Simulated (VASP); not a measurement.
# LiNi3O3F (P4/mmm) in VASP: a series of runs

Runs on LiNi3O3F. Level: PBEsol+U. Tasks: electric field gradients.

Program: VASP 6.6.1. These are calculated values, not measurements. Logs are shortened: lines on timing, memory, paths and dates and some standing lists are left out, and cuts for length are marked.

## Step 1: The cell of the first run

It takes space group P4/mmm (No. 123, tetragonal). The conventional cell has a = 2.962 Å, b = 2.962 Å, c = 8.524 Å, α = 90.00°, β = 90.00°, γ = 90.00°. Ni (site symmetry 4mm) has 5 O at 2.09 Å and 1 F at 2.18 Å within 2.8 Å. Within 2.8 Å of Ni (site symmetry 4/mmm) lie 6 O at 2.09 to 2.12 Å. F (site symmetry 4/mmm) has 4 Li at 2.09 Å and 2 Ni at 2.18 Å within 2.8 Å. O (site symmetry 4mm) has 5 Ni at 2.09 to 2.12 Å and 1 Li at 2.14 Å within 2.8 Å. Within 2.8 Å of O (site symmetry 4/mmm) lie 6 Ni at 2.09 Å. Within 2.8 Å of Li (site symmetry 4/mmm) lie 4 F at 2.09 Å and 2 O at 2.14 Å.

## Step 2: Electric field gradients, PBEsol+U, collinear spin, ferrimagnetic start

INCAR

```
SYSTEM = LiNi3O3F
ALGO = Normal
EDIFF = 1E-8
ENCUT = 520
GGA = PS
ISIF = 2
ISMEAR = -1
ISPIN = 2
LASPH = .True.
LCHARG = .False.
LDAU = .True.
LDAUJ = 0 0 0 0
LDAUL = 2 -1 -1 -1
LDAUPRINT = 1
LDAUTYPE = 2
LDAUU = 5 0 0 0
LEFG = .True.
LMAXMIX = 4
LORBIT = 11
LREAL = .False.
LWAVE = .False.
MAGMOM = -1.7 1.7 1.7 0 0 0 0 0
NBANDS = 43
NELM = 150
PREC = Accurate
SIGMA = 0.02
```

KPOINTS

```
k-points
0
Gamma
  7 7 3
  0 0 0
```

POSCAR

```
LiNi3O3F
1.0
    2.9623610000      0.0000000000      0.0000000000
    0.0000000000      2.9623610000      0.0000000000
    0.0000000000      0.0000000000      8.5238950000
Ni F O Li
3 1 3 1
Direct
    0.5000000000      0.5000000000      0.2448336447
    0.0000000000      0.0000000000      0.0000000000
    0.5000000000      0.5000000000      0.7551663553
    0.5000000000      0.5000000000      0.5000000000
    0.0000000000      0.0000000000      0.2488408123
    0.5000000000      0.5000000000      0.0000000000
    0.0000000000      0.0000000000      0.7511591877
    0.0000000000      0.0000000000      0.5000000000
```

Potentials or basis: VASP PAW PBE potentials, release 64 (Ni, F, O, Li_sv).

Run with:

```sh
$ cat potpaw_PBE.64/Ni/POTCAR potpaw_PBE.64/F/POTCAR potpaw_PBE.64/O/POTCAR potpaw_PBE.64/Li_sv/POTCAR > POTCAR
$ mpirun -np 1 vasp_std > vasp.out
```

OUTCAR:

```text
SYSTEM = LiNi3O3F
   EDIFF = 1E-8
   ENCUT = 520
   GGA = PS
   ISIF = 2
   ISMEAR = -1
   ISPIN = 2
   LASPH = .True.
   LORBIT = 11
   LREAL = .False.
   NELM = 150
   PREC = Accurate

 ion  position               nearest neighbor table
   1  0.500  0.500  0.245-   6 2.09   5 2.09   5 2.09   5 2.09   5 2.09   4 2.18   2 2.96   2 2.96
                             2 2.96   2 2.96
   2  0.000  0.000  0.000-   6 2.09   6 2.09   6 2.09   6 2.09   7 2.12   5 2.12   3 2.96   3 2.96
                             1 2.96   3 2.96   1 2.96   1 2.96   3 2.96   1 2.96
   3  0.500  0.500  0.755-   6 2.09   7 2.09   7 2.09   7 2.09   7 2.09   4 2.18   2 2.96   2 2.96
                             2 2.96   2 2.96
   4  0.500  0.500  0.500-   8 2.09   8 2.09   8 2.09   8 2.09   1 2.18   3 2.18
   5  0.000  0.000  0.249-   1 2.09   1 2.09   1 2.09   1 2.09   2 2.12   8 2.14
   6  0.500  0.500  0.000-   1 2.09   3 2.09   2 2.09   2 2.09   2 2.09   2 2.09
   7  0.000  0.000  0.751-   3 2.09   3 2.09   3 2.09   3 2.09   2 2.12   8 2.14
   8  0.000  0.000  0.500-   4 2.09   4 2.09   4 2.09   4 2.09   7 2.14   5 2.14

  LATTYP: Found a simple tetragonal cell.
 ALAT       =     2.9623610000
 C/A-ratio  =     2.8773991421

  Lattice vectors:

 A1 = (   2.9623610000,   0.0000000000,   0.0000000000)
 A2 = (   0.0000000000,   2.9623610000,   0.0000000000)
 A3 = (   0.0000000000,   0.0000000000,   8.5238950000)

Analysis of symmetry for initial positions (statically):
=====================================================================
 Subroutine PRICEL returns:
 Original cell was already a primitive cell.

 Routine SETGRP: Setting up the symmetry group for a
 simple tetragonal supercell.

 Subroutine GETGRP returns: Found 16 space group operations
 (whereof 16 operations were pure point group operations)
 out of a pool of 16 trial point group operations.

The static configuration has the point symmetry D_4h.

Analysis of symmetry for dynamics (positions and initial velocities):
=====================================================================
 Subroutine PRICEL returns:
 Original cell was already a primitive cell.

 Routine SETGRP: Setting up the symmetry group for a
 simple tetragonal supercell.

 Subroutine GETGRP returns: Found 16 space group operations
 (whereof 16 operations were pure point group operations)
 out of a pool of 16 trial point group operations.

The dynamic configuration has the point symmetry D_4h.

Analysis of structural, dynamic, and magnetic symmetry:
=====================================================================
 Subroutine PRICEL returns:
 Original cell was already a primitive cell.

 Routine SETGRP: Setting up the symmetry group for a
 simple tetragonal supercell.

 Subroutine GETGRP returns: Found  8 space group operations
 (whereof  8 operations were pure point group operations)
 out of a pool of 16 trial point group operations.

The overall configuration has the point symmetry C_4v.

 Subroutine INISYM returns: Found  8 space group operations
 (whereof  8 operations are pure point group operations),
 and found     1 'primitive' translations

----------------------------------------------------------------------------------------

                                     Primitive cell

  volume of cell :      74.8021

  direct lattice vectors                    reciprocal lattice vectors
     2.962361000  0.000000000  0.000000000     0.337568581  0.000000000  0.000000000
     0.000000000  2.962361000  0.000000000     0.000000000  0.337568581  0.000000000
     0.000000000  0.000000000  8.523895000     0.000000000  0.000000000  0.117317259

  length of vectors
     2.962361000  2.962361000  8.523895000     0.337568581  0.337568581  0.117317259

  position of ions in fractional coordinates (direct lattice)
     0.500000000  0.500000000  0.244833645
     0.000000000  0.000000000  0.000000000
     0.500000000  0.500000000  0.755166355
     0.500000000  0.500000000  0.500000000
     0.000000000  0.000000000  0.248840812
     0.500000000  0.500000000  0.000000000
     0.000000000  0.000000000  0.751159188
     0.000000000  0.000000000  0.500000000
[... 225 lines left out ...]
  free energy    TOTEN  =       -42.89863303 eV

  energy without entropy =      -42.89863303  energy(sigma->0) =      -42.89863303

 E-fermi :   5.8352     XC(G=0): -11.9800

 val. band max:        5.3232237823   @ k =   0.4286   0.0000   0.0000
 cond. band min:       7.0587709568   @ k =   0.0000   0.0000   0.0000
 fundamental gap:      1.7355471745
 Fermi energy:         5.8351545207

 spin component 1

 k-point     1 :       0.0000    0.0000    0.0000
  band No.  band energies     occupation
      1     -38.4859      1.00000
      2     -18.1190      1.00000
      3     -13.2917      1.00000
      4     -12.5180      1.00000
      5     -12.1131      1.00000
      6      -1.5059      1.00000
[... 869 lines left out ...]
     40      16.6119      0.00000
     41      16.6921      0.00000
 Fermi energy:         5.8351545207

 spin component 2

 k-point     1 :       0.0000    0.0000    0.0000
  band No.  band energies     occupation
      1     -38.4815      1.00000
      2     -18.1158      1.00000
      3     -13.0871      1.00000
      4     -12.4224      1.00000
      5     -11.8909      1.00000
      6      -1.5026      1.00000
[... 869 lines left out ...]
     40      16.7264      0.00000
     41      16.8015      0.00000
 [bands above 41 left out]

------------------------ aborting loop because EDIFF is reached ----------------------------------------

  FORCE on cell =-STRESS in cart. coord.  units (eV):
  Direction    XX          YY          ZZ          XY          YZ          ZX
  --------------------------------------------------------------------------------------
  -------------------------------------------------------------------------------------
  Total       -4.8897916     -4.8897916     -4.7240394     -0.0000000      0.0000000     -0.0000000
  in kB     -104.7338050   -104.7338050   -101.1835790     -0.0000000      0.0000000     -0.0000000
  external PRESSURE =    -103.5503963 kB  Pullay stress =       0.0000000 kB

 VOLUME and BASIS-vectors are now :
 -----------------------------------------------------------------------------
  energy-cutoff  :      520.00
  volume of cell :       74.80
      direct lattice vectors                 reciprocal lattice vectors
     2.962361000  0.000000000  0.000000000     0.337568581  0.000000000  0.000000000
     0.000000000  2.962361000  0.000000000     0.000000000  0.337568581  0.000000000
     0.000000000  0.000000000  8.523895000     0.000000000  0.000000000  0.117317259

 POSITION                                       TOTAL-FORCE (eV/Angst)
 -----------------------------------------------------------------------------------
      1.48118      1.48118      2.08694         0.000000     -0.000000     -0.166665
      0.00000      0.00000      0.00000         0.000000      0.000000      0.028225
      1.48118      1.48118      6.43696        -0.000000      0.000000      0.145143
      1.48118      1.48118      4.26195         0.000000      0.000000     -0.003470
      0.00000      0.00000      2.12109         0.000000     -0.000000     -0.138138
      1.48118      1.48118      0.00000         0.000000     -0.000000     -0.032986
      0.00000      0.00000      6.40280         0.000000      0.000000      0.165309
      0.00000      0.00000      4.26195         0.000000      0.000000      0.002583
 -----------------------------------------------------------------------------------
    total drift:                                0.000000     -0.000000      0.000025

  FREE ENERGIE OF THE ION-ELECTRON SYSTEM (eV)
  ---------------------------------------------------
  free  energy   TOTEN  =       -42.8986330297 eV

  energy  without entropy=      -42.8986330297  energy(sigma->0) =      -42.89863303

 Electric field gradients (V/A^2)
---------------------------------------------------------------------
 ion       V_xx      V_yy      V_zz      V_xy      V_xz      V_yz
---------------------------------------------------------------------
   1     -18.829   -18.829    37.658    -0.000    -0.000     0.000
   2       3.614     3.614    -7.229    -0.000    -0.000     0.000
   3     -18.567   -18.567    37.135     0.000    -0.000    -0.000
   4     -27.815   -27.815    55.629     0.000     0.000    -0.000
   5      14.653    14.653   -29.307     0.000    -0.000    -0.000
   6      -6.081    -6.081    12.162     0.000     0.000     0.000
   7      14.597    14.597   -29.194     0.000     0.000     0.000
   8       0.574     0.574    -1.147    -0.000    -0.000     0.000
---------------------------------------------------------------------

 Electric field gradients after diagonalization (V/A^2)
 (convention: |V_zz| > |V_xx| > |V_yy|)
----------------------------------------------------------------------
 ion       V_xx      V_yy      V_zz     asymmetry (V_yy - V_xx)/ V_zz
----------------------------------------------------------------------
   1     -18.829   -18.829    37.658       0.000
   2       3.614     3.614    -7.229       0.000
   3     -18.567   -18.567    37.135       0.000
   4     -27.815   -27.815    55.629       0.000
   5      14.653    14.653   -29.307       0.000
   6      -6.081    -6.081    12.162       0.000
   7      14.597    14.597   -29.194       0.000
   8       0.574     0.574    -1.147       0.000
----------------------------------------------------------------------

           NMR quadrupolar parameters

 Cq : quadrupolar parameter    Cq=e*Q*V_zz/h
 eta: asymmetry parameters     (V_yy - V_xx)/ V_zz
 Q  : nuclear electric quadrupole moment in mb (millibarn)
----------------------------------------------------------------------
 ion       Cq(MHz)       eta       Q (mb)
----------------------------------------------------------------------
   1       0.091       0.000       1.000
   2      -0.017       0.000       1.000
   3       0.090       0.000       1.000
   4       0.135       0.000       1.000
   5      -0.071       0.000       1.000
   6       0.029       0.000       1.000
   7      -0.071       0.000       1.000
   8      -0.003       0.000       1.000
----------------------------------------------------------------------

 total charge

# of ion       s       p       d       tot
------------------------------------------
    1        0.335   0.396   8.198   8.928
    2        0.345   0.418   8.221   8.984
    3        0.335   0.395   8.202   8.931
    4        1.731   4.355   0.000   6.086
    5        1.541   3.432   0.000   4.973
    6        1.545   3.441   0.000   4.986
    7        1.541   3.431   0.000   4.972
    8        2.013   0.046   0.000   2.059
--------------------------------------------------
tot          9.385  15.914  24.620  49.919

 magnetization (x)

# of ion       s       p       d       tot
------------------------------------------
    1       -0.012  -0.011  -1.741  -1.763
    2        0.010   0.011   1.739   1.759
    3        0.009   0.009   1.735   1.753
    4        0.000   0.001   0.000   0.002
    5       -0.010  -0.075   0.000  -0.085
    6        0.014   0.121   0.000   0.135
    7        0.016   0.155   0.000   0.171
    8        0.001   0.001   0.000   0.002
--------------------------------------------------
tot          0.027   0.213   1.733   1.973
```

It took 2.1 min on 1 thread of Intel Xeon Platinum 8375C at 2.90GHz (Ice Lake), shared host; peak memory 0.27 GiB.

Results:

```yaml
Free_energy: -42.8986 eV
Largest_force: 0.167 eV/Å
Band_gap_on_the_k_mesh: 1.74 eV (least direct gap 2.74 eV)
Net_moment: 2.00 μB per cell
Site_moments: Ni -1.76, +1.76, +1.75; F +0.00; O -0.09, +0.14, +0.17; Li +0.00 μB
Largest_electric_field_gradient_by_atom: Ni +37.7, -7.2, +37.1; F +55.6; O -29.3, +12.2, -29.2; Li -1.1 V/Å²
Valence_electrons_inside_the_program's_atomic_spheres: Ni 8.93, 8.98 (each value once); F 6.09; O 4.97, 4.99 (each value once); Li 2.06
```

Forces on the atoms (eV/Å):
```
Ni   0.000  0.000 -0.167
Ni   0.000  0.000  0.028
Ni   0.000  0.000  0.145
F    0.000  0.000 -0.003
O    0.000  0.000 -0.138
O    0.000  0.000 -0.033
O    0.000  0.000  0.165
Li   0.000  0.000  0.003
```

Levels at points of the mesh, in eV from the valence-band top:
Spin up:
| k point | band 28 | band 29 | band 30 | band 31 | band 32 | band 33 |
| --- | --- | --- | --- | --- | --- | --- |
| (0.00, 0.00, 0.00) | -1.79 | -1.48 | -1.48 | 1.76 | 2.10 | 2.64 |
Spin down:
```tsv
k point	band 25	band 26	band 27	band 28	band 29	band 30	band 31	band 32
(0.00, 0.00, 0.00)	-1.56	-1.56	-1.30	-1.30	1.74	2.00	2.02	2.45
```

Electric field gradients, principal values (V/Å²):
```
atom    least   middle  greatest (by size)
1 Ni  -18.829  -18.829              37.658
2 Ni    3.614    3.614              -7.229
3 Ni  -18.567  -18.567              37.135
 4 F  -27.815  -27.815              55.629
 5 O   14.653   14.653             -29.307
 6 O   -6.081   -6.081              12.162
 7 O   14.597   14.597             -29.194
8 Li    0.574    0.574              -1.147
```

Eigenvalues of the final occupation matrices:
```csv
site,spin,trace,eigenvalues
site 1 d,1,3.24,0.14 0.17 0.98 0.98 0.98
site 1 d,2,4.98,0.98 0.98 0.98 1.01 1.03
site 2 d,1,4.99,0.98 0.98 0.98 1.03 1.03
site 2 d,2,3.25,0.15 0.17 0.98 0.98 0.98
site 3 d,1,4.98,0.98 0.98 0.98 1.01 1.03
site 3 d,2,3.25,0.15 0.17 0.98 0.98 0.98
```

Caveat: the cutoff is under 1.25 times the usual one of these potentials, so pressure, stress and relaxed cells hold a basis-set (Pulay) error; without QUAD_EFG the Cq values of the log hold for a quadrupole moment of 1 mb, not for the nuclei; the PAW data sets were made with another functional, which shifts forces and pressure a little. A k mesh can miss the band edges.

[end of part 1 of 2]
